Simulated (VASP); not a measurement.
# CoTc (P-6m2) in VASP: single point with r2SCAN

Aim: the single point of CoTc with r2SCAN.

All numbers are computed with VASP 6.6.1; they aren't measurements. Logs are shortened: lines on timing, memory, paths and dates and some standing lists are left out, and cuts for length are marked.

## Step 1: The cell of the first run

Symmetry: P-6m2, No. 187, hexagonal system. Conventional cell: a = 2.658 Å, b = 2.658 Å, c = 4.133 Å, α = 90.00°, β = 90.00°, γ = 120.00°. Co (site symmetry -6m2) has 6 Tc at 2.57 Å and 6 Co at 2.66 Å within 3.4 Å. Tc (site symmetry -6m2) has 6 Co at 2.57 Å and 6 Tc at 2.66 Å within 3.4 Å.

## Step 2: Single point, r2SCAN

POSCAR reads:

```
CoTc
1.0
    5.3165880000      0.0000000000      0.0000000000
   -1.3291470000      2.3021500000      0.0000000000
    0.0000000000      0.0000000000      4.1326490000
Co Tc
2 2
Direct
    0.0000000000      0.0000000000      0.0000000000
    0.5000000000      0.0000000000      0.0000000000
    0.1666666667      0.6666666667      0.5000000000
    0.6666666667      0.6666666667      0.5000000000
```

INCAR.step1 reads:

```
SYSTEM = CoTc
ALGO     = Normal         ! electronic algorithm
EDIFF    = 1E-4           ! SCF threshold, eV
ENCUT    = 520            ! plane-wave cutoff, eV
GGA      = PE             ! functional
ISMEAR   = -1             ! smearing method
LASPH    = .TRUE.         ! aspherical terms in the spheres
LCHARG   = .FALSE.        ! write CHGCAR
LREAL    = .FALSE.        ! projectors in reciprocal space
LWAVE    = .TRUE.         ! write WAVECAR
NBANDS   = 30             ! bands
NELM     = 80             ! most SCF steps
PREC     = Accurate       ! precision mode
SIGMA    = 0.1            ! smearing width, eV
```

INCAR.step2 reads:

```
SYSTEM = CoTc
ALGO     = Normal         ! electronic algorithm
EDIFF    = 1E-6           ! SCF threshold, eV
ENCUT    = 520            ! plane-wave cutoff, eV
ISIF     = 2              ! what is computed and relaxed
ISMEAR   = -1             ! smearing method
ISTART   = 1            
LASPH    = .TRUE.         ! aspherical terms in the spheres
LCHARG   = .FALSE.        ! write CHGCAR
LMIXTAU  = .TRUE.       
LREAL    = .FALSE.        ! projectors in reciprocal space
LWAVE    = .FALSE.        ! write WAVECAR
METAGGA  = R2SCAN         ! meta-GGA
NBANDS   = 30             ! bands
NELM     = 80             ! most SCF steps
PREC     = Accurate       ! precision mode
SIGMA    = 0.1            ! smearing width, eV
```

KPOINTS reads:

```
k-points
0
G
  6 12 7
  0 0 0
```

Potentials or basis: VASP PAW PBE potentials, release 64 (Co, Tc_pv).

On the command line:

```bash
> cat potpaw_PBE.64/Co/POTCAR potpaw_PBE.64/Tc_pv/POTCAR > POTCAR
> cp INCAR.step1 INCAR
> mpirun -np 1 vasp_std > vasp.out
> cp INCAR.step2 INCAR
> mpirun -np 1 vasp_std > vasp.out
```

OUTCAR:

```text
SYSTEM = CoTc
   EDIFF = 1E-6
   ENCUT = 520
   ISIF = 2
   ISMEAR = -1
   ISTART = 1
   LASPH = .TRUE.
   LREAL = .FALSE.
   METAGGA = R2SCAN
   NELM = 80
   PREC = Accurate

 ion  position               nearest neighbor table
   1  0.000  0.000  0.000-   3 2.57   3 2.57   4 2.57   4 2.57   3 2.57   3 2.57   2 2.66   2 2.66
                             2 2.66   2 2.66
   2  0.500  0.000  0.000-   4 2.57   4 2.57   3 2.57   3 2.57   4 2.57   4 2.57   1 2.66   1 2.66
                             1 2.66   1 2.66
   3  0.167  0.667  0.500-   1 2.57   1 2.57   2 2.57   2 2.57   1 2.57   1 2.57   4 2.66   4 2.66
                             4 2.66   4 2.66
   4  0.667  0.667  0.500-   2 2.57   2 2.57   1 2.57   1 2.57   2 2.57   2 2.57   3 2.66   3 2.66
                             3 2.66   3 2.66

  Warning from LATTYP: Monoclinic adjustment (A1->A3, A2->A1, A3->A2)!
  LATTYP: Found a simple orthorhombic cell.
 ALAT       =     2.6582938833
 B/A-ratio  =     1.5546245755
 C/A-ratio  =     1.7320508583

  Lattice vectors:

 A1 = (  -1.3291470000,   2.3021500000,   0.0000000000)
 A2 = (   0.0000000000,   0.0000000000,   4.1326490000)
 A3 = (   3.9874410000,   2.3021500000,   0.0000000000)

Analysis of symmetry for initial positions (statically):
=====================================================================
 Subroutine PRICEL returns following result:

  LATTYP: Found a hexagonal cell.
 ALAT       =     2.6582940000
 C/A-ratio  =     1.5546245073

  Lattice vectors:

 A1 = (   2.6582940000,   0.0000000000,   0.0000000000)
 A2 = (  -1.3291470000,   2.3021500000,   0.0000000000)
 A3 = (   0.0000000000,   0.0000000000,   4.1326490000)

   2 primitive cells build up your supercell.

 Routine SETGRP: Setting up the symmetry group for a
 simple orthorhombic supercell.

 Subroutine GETGRP returns: Found  4 space group operations
 (whereof  4 operations were pure point group operations)
 out of a pool of  8 trial point group operations.

The static configuration has the point symmetry C_2v.

Analysis of symmetry for dynamics (positions and initial velocities):
=====================================================================
 Subroutine PRICEL returns following result:

  LATTYP: Found a hexagonal cell.
 ALAT       =     2.6582940000
 C/A-ratio  =     1.5546245073

  Lattice vectors:

 A1 = (   2.6582940000,   0.0000000000,   0.0000000000)
 A2 = (  -1.3291470000,   2.3021500000,   0.0000000000)
 A3 = (   0.0000000000,   0.0000000000,   4.1326490000)

   2 primitive cells build up your supercell.

 Routine SETGRP: Setting up the symmetry group for a
 simple orthorhombic supercell.

 Subroutine GETGRP returns: Found  4 space group operations
 (whereof  4 operations were pure point group operations)
 out of a pool of  8 trial point group operations.

The dynamic configuration has the point symmetry C_2v.

 Subroutine INISYM returns: Found  4 space group operations
 (whereof  4 operations are pure point group operations),
 and found     2 'primitive' translations

----------------------------------------------------------------------------------------

                                     Primitive cell

  volume of cell :      25.2910

  direct lattice vectors                    reciprocal lattice vectors
     2.658294000  0.000000000  0.000000000     0.376181115  0.217188281  0.000000000
    -1.329147000  2.302150000  0.000000000     0.000000000  0.434376561  0.000000000
     0.000000000  0.000000000  4.132649000     0.000000000  0.000000000  0.241975546

  length of vectors
     2.658294000  2.658293883  4.132649000     0.434376542  0.434376561  0.241975546

  position of ions in fractional coordinates (direct lattice)
     0.000000000  0.000000000  0.000000000
     0.333333333  0.666666667  0.500000000

  ion indices of the primitive-cell ions
   primitive index   ion index
                 1           1
                 2           3

----------------------------------------------------------------------------------------

 KPOINTS: k-points

Automatic generation of k-mesh.
 Grid dimensions read from file:
 generate k-points for:    6   12    7

 Generating k-lattice:

  Cartesian coordinates                     Fractional coordinates (reciprocal lattice)
     0.031348426  0.018099023  0.000000000     0.166666667  0.000000000  0.000000000
     0.000000000  0.036198047  0.000000000     0.000000000  0.083333333  0.000000000
     0.000000000  0.000000000  0.034567935     0.000000000  0.000000000  0.142857143

  Length of vectors
     0.036198045  0.036198047  0.034567935

  Shift w.r.t. Gamma in fractional coordinates (k-lattice)
     0.000000000  0.000000000  0.000000000

 Subroutine IBZKPT returns following result:
 ===========================================

 Found    100 irreducible k-points:

 Following reciprocal coordinates:
            Coordinates               Weight
  0.000000  0.000000  0.000000      1.000000
  0.166667  0.000000  0.000000      2.000000
  0.333333  0.000000  0.000000      2.000000
  0.500000  0.000000  0.000000      1.000000
  0.000000  0.083333  0.000000      4.000000
  0.166667  0.083333  0.000000      4.000000
[... 16 lines left out ...]
  0.166667  0.500000  0.000000      2.000000
  0.333333  0.500000  0.000000      2.000000
 [... further k-points ...]
   k-points           NKPTS =    100   k-points in BZ     NKDIM =    100   number of bands    NBANDS=     30
   number of dos      NEDOS =    301   number of ions     NIONS =      4
   total plane-waves  NPLWV =  25600
   dimension x,y,z NGX =    40 NGY =   20 NGZ =   32
   dimension x,y,z NGXF=    80 NGYF=   40 NGZF=   64
   ions per type =               2   2
   NGX,Y,Z   is equivalent  to a cutoff of  12.51, 12.51, 12.87 a.u.
   NGXF,Y,Z  is equivalent  to a cutoff of  25.02, 25.02, 25.75 a.u.
 SYSTEM =  CoTc
   PREC   = accura    normal or accurate (medium, high low for compatibility)
   ISTART =      1    job   : 0-new  1-cont  2-samecut
   ICHARG =      0    charge: 1-file 2-atom 10-const
   ISPIN  =      1    spin polarized calculation?
   LNONCOLLINEAR =      F non collinear calculations
   LSORBIT =      F    spin-orbit coupling
   LASPH  =      T    aspherical Exc in radial PAW
   ENCUT  =  520.0 eV  38.22 Ry    6.18 a.u.   9.89  4.94  7.68*2*pi/ulx,y,z
   NELM   =     80;   NELMIN=  2; NELMDL=  0     # of ELM steps
   EDIFF  = 0.1E-05   stopping-criterion for ELM
   LREAL  =      F    real-space projection
   EDIFFG = 0.1E-04   stopping-criterion for IOM
   NSW    =      0    number of steps for IOM
   IBRION =     -1    ionic relax: 0-MD 1-quasi-New 2-CG
   NFREE  =      0    steps in history (QN), initial steepest desc. (CG)
   ISIF   =      2    stress and relaxation
   ISYM   =      2    0-nonsym 1-usesym 2-fastsym
   POTIM  = 0.5000    time-step for ionic-motion
   TEBEG  =    0.0;   TEEND  =   0.0 temperature during run
   PSTRESS=    0.0 pullay stress
   NELECT =      44.0000    total number of electrons
   NUPDOWN=      -1.0000    fix difference up-down
   EMIN   =  10.00;   EMAX   =-10.00  energy-range for DOS
   EFERMI =   0.00;   METHOD = LEGACY
   ISMEAR =    -1;   SIGMA  =   0.10  broadening in eV -4-tet -1-fermi 0-gaus
   EFERMI_NEDOS =   21; number of points for ismear=-14 and -15
   IALGO  =     38    algorithm
   IMIX   =      4    mixing-type and parameters
     AMIX     =   0.40;   BMIX     =  1.00
     AMIX_MAG =   1.60;   BMIX_MAG =  1.00
  volume/ion in A,a.u.               =      12.65        85.34
  Fermi-wavevector in a.u.,A,eV,Ry     =   1.562766  2.953200 33.228668  2.442238
  Thomas-Fermi vector in A             =   2.665636
   LORBIT       =      0    0 simple, 1 ext, 2 COOP (PROOUT), +10 PAW based schemes
   METAGGA = R2SCAN    functional components
   LHFCALC =     F    Hartree Fock is set to
   AEXX    =    0.0000 exact exchange contribution
   IVDW    =     0    specifies the selected vdW correction
   LEPSILON=     F    determine dielectric tensor
   LRPA    =     F    only Hartree local field effects (RPA)
 non-spin polarized calculation
  energy-cutoff  :      520.00
  volume of cell :       50.58
 maximum number of plane-waves:      1386
   NGX = 19   NGY =  9   NGZ = 15

 number of electron      44.0000021 magnetization

 Free energy of the ion-electron system (eV)
  ---------------------------------------------------
  ext. energy  EPLUGINS =         0.00000000
  ---------------------------------------------------
  free energy    TOTEN  =       -77.47146633 eV

  energy without entropy =      -77.30860171  energy(sigma->0) =      -77.39003402

 E-fermi :  11.4912     XC(G=0): -14.8491

 val. band max:       11.4784410169   @ k =  -0.3333   0.2500   0.2857
 cond. band min:      11.4929796198   @ k =   0.3333   0.5000   0.2857
 fundamental gap:      0.0145386029
 Fermi energy:        11.4912378451

 k-point     1 :       0.0000    0.0000    0.0000
  band No.  band energies     occupation
      1     -29.5226      2.00000
      2     -28.9793      2.00000
      3     -28.7783      2.00000
      4     -28.5139      2.00000
      5     -28.2085      2.00000
      6     -28.2085      2.00000
[... 22 lines left out ...]
     29      15.0239      0.00000
     30      18.0940      0.00000

 k-point     2 :       0.1667    0.0000    0.0000
  band No.  band energies     occupation
      1     -29.4394      2.00000
      2     -28.9660      2.00000
      3     -28.7920      2.00000
      4     -28.4939      2.00000
      5     -28.3018      2.00000
      6     -28.2294      2.00000
[... 22 lines left out ...]
     29      14.7519      0.00000
     30      19.0532      0.00000

 k-point     3 :       0.3333    0.0000    0.0000
  band No.  band energies     occupation
      1     -29.2088      2.00000
      2     -28.9296      2.00000
      3     -28.8292      2.00000
      4     -28.5527      2.00000
      5     -28.4389      2.00000
      6     -28.2862      2.00000
[... 22 lines left out ...]
     29      16.6189      0.00000
     30      20.2797      0.00000

 k-point     4 :       0.5000    0.0000    0.0000
  band No.  band energies     occupation
      1     -28.8858      2.00000
      2     -28.8858      2.00000
      3     -28.8796      2.00000
      4     -28.8796      2.00000
      5     -28.3631      2.00000
      6     -28.3631      2.00000
[... 22 lines left out ...]
     29      18.5105      0.00000
     30      18.5105      0.00000

 k-point     5 :       0.0000    0.0833    0.0000
  band No.  band energies     occupation
      1     -29.4754      2.00000
      2     -28.9660      2.00000
      3     -28.7784      2.00000
      4     -28.5669      2.00000
      5     -28.3018      2.00000
      6     -28.2294      2.00000
[... 22 lines left out ...]
     29      15.3108      0.00000
     30      18.4143      0.00000
[... 526 lines left out ...]
     29      18.6198      0.00000
     30      19.9716      0.00000

 k-point    22 :       0.0000    0.5000    0.0000
  band No.  band energies     occupation
      1     -29.5226      2.00000
      2     -29.5226      2.00000
      3     -28.7783      2.00000
      4     -28.7783      2.00000
      5     -28.5139      2.00000
      6     -28.5139      2.00000
[... 22 lines left out ...]
     29      18.0940      0.00000
     30      18.0940      0.00000

 k-point    23 :       0.1667    0.5000    0.0000
  band No.  band energies     occupation
      1     -29.4754      2.00000
      2     -29.4754      2.00000
      3     -28.7784      2.00000
      4     -28.7784      2.00000
      5     -28.5669      2.00000
      6     -28.5669      2.00000
[... 22 lines left out ...]
     29      18.4143      0.00000
     30      18.4143      0.00000

 k-point    24 :       0.3333    0.5000    0.0000
  band No.  band energies     occupation
      1     -29.3594      2.00000
      2     -29.3594      2.00000
      3     -28.7784      2.00000
      4     -28.7784      2.00000
      5     -28.6944      2.00000
      6     -28.6944      2.00000
[... 22 lines left out ...]
     29      19.2650      0.00000
     30      19.2650      0.00000

 [... further k-points ...]

------------------------ aborting loop because EDIFF is reached ----------------------------------------

  FORCE on cell =-STRESS in cart. coord.  units (eV):
  Direction    XX          YY          ZZ          XY          YZ          ZX
  --------------------------------------------------------------------------------------
  -------------------------------------------------------------------------------------
  Total       -2.9662622     -2.9660910     -2.5549330     -0.0001480     -0.0000000      0.0000000
  in kB      -93.9561001    -93.9506751    -80.9272826     -0.0046887     -0.0000000      0.0000000
  external PRESSURE =     -89.6113526 kB  Pullay stress =       0.0000000 kB

 VOLUME and BASIS-vectors are now :
 -----------------------------------------------------------------------------
  energy-cutoff  :      520.00
  volume of cell :       50.58
      direct lattice vectors                 reciprocal lattice vectors
     5.316588000  0.000000000  0.000000000     0.188090557  0.108594140  0.000000000
    -1.329147000  2.302150000  0.000000000     0.000000000  0.434376561  0.000000000
     0.000000000  0.000000000  4.132649000     0.000000000  0.000000000  0.241975546

 POSITION                                       TOTAL-FORCE (eV/Angst)
 -----------------------------------------------------------------------------------
      0.00000      0.00000      0.00000        -0.000007     -0.000004     -0.000000
      2.65829      0.00000      0.00000        -0.000007     -0.000004     -0.000000
      0.00000      1.53477      2.06632         0.000007      0.000004     -0.000000
      2.65829      1.53477      2.06632         0.000007      0.000004      0.000000
 -----------------------------------------------------------------------------------
    total drift:                               -0.000003     -0.000000      0.000000

  FREE ENERGIE OF THE ION-ELECTRON SYSTEM (eV)
  ---------------------------------------------------
  free  energy   TOTEN  =       -77.4714663281 eV

  energy  without entropy=      -77.3086017094  energy(sigma->0) =      -77.39003402
```

Wall time 7.4 min (1 thread of Intel Xeon Platinum 8259CL at 2.50GHz (Skylake/Cascade Lake), shared host); peak memory 0.26 GiB.

Results:

```yaml
Free_energy: -77.4715 eV
Pressure: -9.0 GPa
Band_gap_on_the_k_mesh: zero (bands 22 and 23 overlap by 1.32 eV)
```

Caveat: the cell stands under tension; the PAW data sets were made with another functional, which shifts forces and pressure a little; the run has no spin polarisation. Spin polarisation is off, so any magnetic state and its effect on volume and gap are missing.
